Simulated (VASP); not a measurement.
# CePb3 (Pm-3m) in VASP: further runs

CePb3 is run at these levels: PBEsol; tasks: single point.

Everything below comes from runs of VASP 6.6.1. Logs are shortened: lines on timing, memory, paths and dates and some standing lists are left out, and cuts for length are marked.

### 1 The cell of the first run

The structure is cubic, space group Pm-3m (No. 221). Conventional cell: a = 4.896 Å, b = 4.896 Å, c = 4.896 Å, α = 90.00°, β = 90.00°, γ = 90.00°. Pb (site symmetry 4/mmm) has 8 Pb at 3.46 Å and 4 Ce at 3.46 Å within 4.6 Å. Ce (site symmetry m-3m) has 12 Pb at 3.46 Å within 4.6 Å.

### 2 Single point, PBEsol, collinear spin, ferromagnetic start

File INCAR:

```
SYSTEM = CePb3
PREC = Accurate
ENCUT = 520
EDIFF = 1E-6
ISMEAR = -1
SIGMA = 0.05
LREAL = .FALSE.
LASPH = .TRUE.
NELM = 150
ALGO = Normal
ISIF = 2
LWAVE = .FALSE.
LCHARG = .FALSE.
ISPIN = 2
MAGMOM = 0 0 0 1
LORBIT = 11
LMAXMIX = 6
GGA = PS
NBANDS = 39
```

File KPOINTS:

```
Automatic mesh
0
G
  6 6 6
  0 0 0
```

File POSCAR:

```
CePb3
1.0
    4.8962128593      0.0000000000      0.0000000000
    0.0000000000      4.8962128593      0.0000000000
    0.0000000000      0.0000000000      4.8962128593
Pb Ce
3 1
Direct
    0.5000000000      0.5000000000      0.0000000000
    0.5000000000      0.0000000000      0.5000000000
    0.0000000000      0.5000000000      0.5000000000
    0.0000000000      0.0000000000      0.0000000000
```

Potentials or basis: VASP PAW PBE potentials, release 64 (Pb_d, Ce).

Run with:

```sh
> cat potpaw_PBE.64/Pb_d/POTCAR potpaw_PBE.64/Ce/POTCAR > POTCAR
> mpirun -np 1 vasp_std > vasp.out
```

OUTCAR:

```text
SYSTEM = CePb3
   PREC = Accurate
   ENCUT = 520
   EDIFF = 1E-6
   ISMEAR = -1
   LREAL = .FALSE.
   LASPH = .TRUE.
   NELM = 150
   ISIF = 2
   ISPIN = 2
   LORBIT = 11
   GGA = PS

 ion  position               nearest neighbor table
   1  0.500  0.500  0.000-   2 3.46   3 3.46   4 3.46   2 3.46   3 3.46   2 3.46   4 3.46   2 3.46
                             3 3.46   4 3.46   3 3.46   4 3.46
   2  0.500  0.000  0.500-   1 3.46   3 3.46   4 3.46   1 3.46   4 3.46   1 3.46   3 3.46   1 3.46
                             3 3.46   4 3.46   4 3.46   3 3.46
   3  0.000  0.500  0.500-   1 3.46   2 3.46   4 3.46   1 3.46   4 3.46   2 3.46   4 3.46   4 3.46
                             1 3.46   2 3.46   1 3.46   2 3.46
   4  0.000  0.000  0.000-   1 3.46   2 3.46   3 3.46   2 3.46   3 3.46   1 3.46   3 3.46   3 3.46
                             1 3.46   2 3.46   2 3.46   1 3.46

  LATTYP: Found a simple cubic cell.
 ALAT       =     4.8962128593

  Lattice vectors:

 A1 = (   4.8962128593,   0.0000000000,   0.0000000000)
 A2 = (   0.0000000000,   4.8962128593,   0.0000000000)
 A3 = (   0.0000000000,   0.0000000000,   4.8962128593)

Analysis of symmetry for initial positions (statically):
=====================================================================
 Subroutine PRICEL returns:
 Original cell was already a primitive cell.

 Routine SETGRP: Setting up the symmetry group for a
 simple cubic supercell.

 Subroutine GETGRP returns: Found 48 space group operations
 (whereof 48 operations were pure point group operations)
 out of a pool of 48 trial point group operations.

The static configuration has the point symmetry O_h .

Analysis of symmetry for dynamics (positions and initial velocities):
=====================================================================
 Subroutine PRICEL returns:
 Original cell was already a primitive cell.

 Routine SETGRP: Setting up the symmetry group for a
 simple cubic supercell.

 Subroutine GETGRP returns: Found 48 space group operations
 (whereof 48 operations were pure point group operations)
 out of a pool of 48 trial point group operations.

The dynamic configuration has the point symmetry O_h .

Analysis of structural, dynamic, and magnetic symmetry:
=====================================================================
 Subroutine PRICEL returns:
 Original cell was already a primitive cell.

 Routine SETGRP: Setting up the symmetry group for a
 simple cubic supercell.

 Subroutine GETGRP returns: Found 48 space group operations
 (whereof 48 operations were pure point group operations)
 out of a pool of 48 trial point group operations.

The overall configuration has the point symmetry O_h .

 Subroutine INISYM returns: Found 48 space group operations
 (whereof 48 operations are pure point group operations),
 and found     1 'primitive' translations

----------------------------------------------------------------------------------------

                                     Primitive cell

  volume of cell :     117.3764

  direct lattice vectors                    reciprocal lattice vectors
     4.896212859  0.000000000  0.000000000     0.204239486  0.000000000  0.000000000
     0.000000000  4.896212859  0.000000000     0.000000000  0.204239486  0.000000000
     0.000000000  0.000000000  4.896212859     0.000000000  0.000000000  0.204239486

  length of vectors
     4.896212859  4.896212859  4.896212859     0.204239486  0.204239486  0.204239486

  position of ions in fractional coordinates (direct lattice)
     0.500000000  0.500000000  0.000000000
     0.500000000  0.000000000  0.500000000
     0.000000000  0.500000000  0.500000000
     0.000000000  0.000000000  0.000000000

  ion indices of the primitive-cell ions
   primitive index   ion index
                 1           1
                 2           2
                 3           3
                 4           4

----------------------------------------------------------------------------------------

 KPOINTS: Automatic mesh

Automatic generation of k-mesh.
 Grid dimensions read from file:
 generate k-points for:    6    6    6

 Generating k-lattice:

  Cartesian coordinates                     Fractional coordinates (reciprocal lattice)
     0.034039914  0.000000000  0.000000000     0.166666667  0.000000000  0.000000000
     0.000000000  0.034039914  0.000000000     0.000000000  0.166666667  0.000000000
     0.000000000  0.000000000  0.034039914     0.000000000  0.000000000  0.166666667

  Length of vectors
     0.034039914  0.034039914  0.034039914

  Shift w.r.t. Gamma in fractional coordinates (k-lattice)
     0.000000000  0.000000000  0.000000000

 Subroutine IBZKPT returns following result:
 ===========================================

 Found     20 irreducible k-points:

 Following reciprocal coordinates:
            Coordinates               Weight
  0.000000  0.000000  0.000000      1.000000
  0.166667  0.000000  0.000000      6.000000
  0.333333  0.000000  0.000000      6.000000
  0.500000  0.000000  0.000000      3.000000
  0.166667  0.166667  0.000000     12.000000
  0.333333  0.166667  0.000000     24.000000
[... 12 lines left out ...]
  0.500000  0.500000  0.333333      6.000000
  0.500000  0.500000  0.500000      1.000000
   k-points           NKPTS =     20   k-points in BZ     NKDIM =     20   number of bands    NBANDS=     39
   number of dos      NEDOS =    301   number of ions     NIONS =      4
   total plane-waves  NPLWV =  46656
   dimension x,y,z NGX =    36 NGY =   36 NGZ =   36
   dimension x,y,z NGXF=    72 NGYF=   72 NGZF=   72
   ions per type =               3   1
   NGX,Y,Z   is equivalent  to a cutoff of  12.22, 12.22, 12.22 a.u.
   NGXF,Y,Z  is equivalent  to a cutoff of  24.45, 24.45, 24.45 a.u.
 SYSTEM =  CePb3
   PREC   = accura    normal or accurate (medium, high low for compatibility)
   ISTART =      0    job   : 0-new  1-cont  2-samecut
   ICHARG =      2    charge: 1-file 2-atom 10-const
   ISPIN  =      2    spin polarized calculation?
   LNONCOLLINEAR =      F non collinear calculations
   LSORBIT =      F    spin-orbit coupling
   LASPH  =      T    aspherical Exc in radial PAW
   ENCUT  =  520.0 eV  38.22 Ry    6.18 a.u.   9.10  9.10  9.10*2*pi/ulx,y,z
   NELM   =    150;   NELMIN=  2; NELMDL= -5     # of ELM steps
   EDIFF  = 0.1E-05   stopping-criterion for ELM
   LREAL  =      F    real-space projection
[... 7 lines left out ...]
   TEBEG  =    0.0;   TEEND  =   0.0 temperature during run
   PSTRESS=    0.0 pullay stress
   NELECT =      54.0000    total number of electrons
   NUPDOWN=      -1.0000    fix difference up-down
   EMIN   =  10.00;   EMAX   =-10.00  energy-range for DOS
   EFERMI =   0.00;   METHOD = LEGACY
   ISMEAR =    -1;   SIGMA  =   0.05  broadening in eV -4-tet -1-fermi 0-gaus
   EFERMI_NEDOS =   21; number of points for ismear=-14 and -15
   IALGO  =     38    algorithm
   IMIX   =      4    mixing-type and parameters
     AMIX     =   0.40;   BMIX     =  1.00
     AMIX_MAG =   1.60;   BMIX_MAG =  1.00
  volume/ion in A,a.u.               =      29.34       198.02
  Fermi-wavevector in a.u.,A,eV,Ry     =   1.263802  2.388240 21.731173  1.597196
  Thomas-Fermi vector in A             =   2.397140
   LORBIT       =     11    0 simple, 1 ext, 2 COOP (PROOUT), +10 PAW based schemes
   GGA     = PS    functional components
   LHFCALC =     F    Hartree Fock is set to
   AEXX    =    0.0000 exact exchange contribution
   IVDW    =     0    specifies the selected vdW correction
   LEPSILON=     F    determine dielectric tensor
   LRPA    =     F    only Hartree local field effects (RPA)
 spin polarized calculation
  energy-cutoff  :      520.00
  volume of cell :      117.38
 maximum number of plane-waves:      3184
   NGX = 19   NGY = 19   NGZ = 19

 number of electron      53.9999996 magnetization       0.9331147

 Free energy of the ion-electron system (eV)
  ---------------------------------------------------
  ext. energy  EPLUGINS =         0.00000000
  ---------------------------------------------------
  free energy    TOTEN  =       -20.02021531 eV

  energy without entropy =      -19.96501677  energy(sigma->0) =      -19.99261604

 E-fermi :   7.7165     XC(G=0): -10.6043

 val. band max:        7.7131849439   @ k =   0.5000   0.3333   0.1667
 cond. band min:       7.7230714398   @ k =   0.5000   0.5000   0.1667
 fundamental gap:      0.0098864959
 Fermi energy:         7.7165101764

 spin component 1

 k-point     1 :       0.0000    0.0000    0.0000
  band No.  band energies     occupation
      1     -27.2919      1.00000
      2     -10.0999      1.00000
      3     -10.0999      1.00000
      4     -10.0999      1.00000
      5      -9.2393      1.00000
      6      -9.2393      1.00000
[... 31 lines left out ...]
     38      10.1694      0.00000
     39      10.1847      0.00000
[... 796 lines left out ...]
     38      10.7813      0.00000
     39      10.7813      0.00000
 Fermi energy:         7.7165101764

 spin component 2

 k-point     1 :       0.0000    0.0000    0.0000
  band No.  band energies     occupation
      1     -26.9103      1.00000
      2      -9.7988      1.00000
      3      -9.7988      1.00000
      4      -9.7988      1.00000
      5      -9.2371      1.00000
      6      -9.2371      1.00000
[... 31 lines left out ...]
     38      10.2798      0.00000
     39      10.3652      0.00000
[... 796 lines left out ...]
     38      10.9489      0.00000
     39      10.9489      0.00000

------------------------ aborting loop because EDIFF is reached ----------------------------------------

  FORCE on cell =-STRESS in cart. coord.  units (eV):
  Direction    XX          YY          ZZ          XY          YZ          ZX
  --------------------------------------------------------------------------------------
  -------------------------------------------------------------------------------------
  Total       -2.0002069     -2.0002069     -2.0002069      0.0000000      0.0000000     -0.0000000
  in kB      -27.3026399    -27.3026399    -27.3026399      0.0000000      0.0000000     -0.0000000
  external PRESSURE =     -27.3026399 kB  Pullay stress =       0.0000000 kB

 VOLUME and BASIS-vectors are now :
 -----------------------------------------------------------------------------
  energy-cutoff  :      520.00
  volume of cell :      117.38
      direct lattice vectors                 reciprocal lattice vectors
     4.896212859  0.000000000  0.000000000     0.204239486  0.000000000  0.000000000
     0.000000000  4.896212859  0.000000000     0.000000000  0.204239486  0.000000000
     0.000000000  0.000000000  4.896212859     0.000000000  0.000000000  0.204239486

 POSITION                                       TOTAL-FORCE (eV/Angst)
 -----------------------------------------------------------------------------------
      2.44811      2.44811      0.00000         0.000000      0.000000      0.000000
      2.44811      0.00000      2.44811         0.000000      0.000000      0.000000
      0.00000      2.44811      2.44811         0.000000      0.000000      0.000000
      0.00000      0.00000      0.00000         0.000000      0.000000      0.000000
 -----------------------------------------------------------------------------------
    total drift:                                0.000000      0.000000      0.000000

  FREE ENERGIE OF THE ION-ELECTRON SYSTEM (eV)
  ---------------------------------------------------
  free  energy   TOTEN  =       -20.0202153089 eV

  energy  without entropy=      -19.9650167673  energy(sigma->0) =      -19.99261604

 total charge

# of ion       s       p       d       f       tot
--------------------------------------------------
    1        1.330   0.887   9.802   0.000  12.019
    2        1.330   0.887   9.802   0.000  12.019
    3        1.330   0.887   9.802   0.000  12.019
    4        2.025   5.661   0.772   1.114   9.571
--------------------------------------------------
tot          6.015   8.322  30.177   1.114  45.628

 magnetization (x)

# of ion       s       p       d       f       tot
--------------------------------------------------
    1       -0.001   0.011   0.001   0.000   0.010
    2       -0.001   0.011   0.001   0.000   0.010
    3       -0.001   0.011   0.001   0.000   0.010
    4       -0.002  -0.002   0.026   0.769   0.791
--------------------------------------------------
tot         -0.006   0.032   0.028   0.769   0.822
```

It took 4.1 min on 1 thread of Intel Xeon 8259CL, shared host; peak memory 0.34 GiB.

What came out:

* Free energy: -20.0202 eV
* Pressure: -2.7 GPa
* Net moment: 0.93 μB per cell
* Site moments: Pb +0.01; Ce +0.79 μB
* Valence electrons inside the program's atomic spheres: Pb 12.02; Ce 9.57

Caveat: the magnetic or orbital state may not be the lowest; the PAW data sets were made with another functional, which shifts forces and pressure a little; spin-orbit coupling is left out, which moves the levels of the heavy elements; semilocal functionals describe open f shells poorly, which spoils levels, moments and volumes. The state reached can hang on the start; a lower one may exist.

### 3 Single point, PBEsol, collinear spin, ferromagnetic start

This run uses another cell than the first one, of 29.92 Å³/atom.

File INCAR:

```
SYSTEM = CePb3
PREC = Accurate ; ENCUT = 520
EDIFF = 1E-7 ; ISMEAR = -1
SIGMA = 0.05 ; LREAL = .False.
LASPH = .True. ; NELM = 150
ALGO = Normal ; ISIF = 2
LWAVE = .False. ; LCHARG = .False.
ISPIN = 2 ; MAGMOM = 0 0 0 1
LORBIT = 11 ; LMAXMIX = 6
GGA = PS ; NBANDS = 39
```

File KPOINTS:

```
regular mesh
0
Gamma
  6 6 6
  0 0 0
```

File POSCAR:

```
CePb3
1.0
    4.9280073402      0.0000000000      0.0000000000
    0.0000000000      4.9280073402      0.0000000000
    0.0000000000      0.0000000000      4.9280073402
Pb Ce
3 1
Direct
    0.5000000000      0.5000000000      0.0000000000
    0.5000000000      0.0000000000      0.5000000000
    0.0000000000      0.5000000000      0.5000000000
    0.0000000000      0.0000000000      0.0000000000
```

Potentials or basis: VASP PAW PBE potentials, release 64 (Pb_d, Ce).

Run with:

```sh
> cat potpaw_PBE.64/Pb_d/POTCAR potpaw_PBE.64/Ce/POTCAR > POTCAR
> mpirun -np 1 vasp_std > vasp.out
```

Wall time 7.3 min (1 thread of Intel Xeon 8259CL, shared host); peak memory 0.39 GiB.

It converged, with:

* Free energy: -19.9763 eV
* Pressure: -3.6 GPa
* Net moment: 0.97 μB per cell
* Site moments: Pb +0.01; Ce +0.82 μB
* Valence electrons inside the program's atomic spheres: Pb 12.01; Ce 9.56

Levels at points of the mesh, in eV from the Fermi level:
Spin up:
```csv
k point,band 26,band 27,band 28,band 29,band 30,band 31
"(0.00, 0.00, 0.00)",-0.17,-0.17,-0.17,0.36,0.43,0.43
"(0.50, 0.00, 0.00)",-0.35,-0.32,-0.32,0.12,0.25,0.27
"(0.50, 0.50, 0.00)",-1.05,-0.19,-0.19,-0.07,0.17,0.24
"(0.50, 0.50, 0.50)",-2.64,0.09,0.09,0.09,0.28,0.28
```
Spin down:
```tsv
k point	band 24	band 25	band 26	band 27	band 28	band 29
(0.00, 0.00, 0.00)	-2.33	-2.33	0.37	0.37	0.37	0.71
(0.50, 0.00, 0.00)	-2.26	-1.58	-0.28	-0.04	-0.04	0.45
(0.50, 0.50, 0.00)	-1.18	-1.18	-1.03	0.08	0.15	0.15
(0.50, 0.50, 0.50)	-2.58	-2.58	-2.58	0.69	0.69	0.69
```

Caveat: the magnetic or orbital state may not be the lowest; the cell stands under tension; the PAW data sets were made with another functional, which shifts forces and pressure a little; spin-orbit coupling is left out, which moves the levels of the heavy elements; semilocal functionals describe open f shells poorly, which spoils levels, moments and volumes.
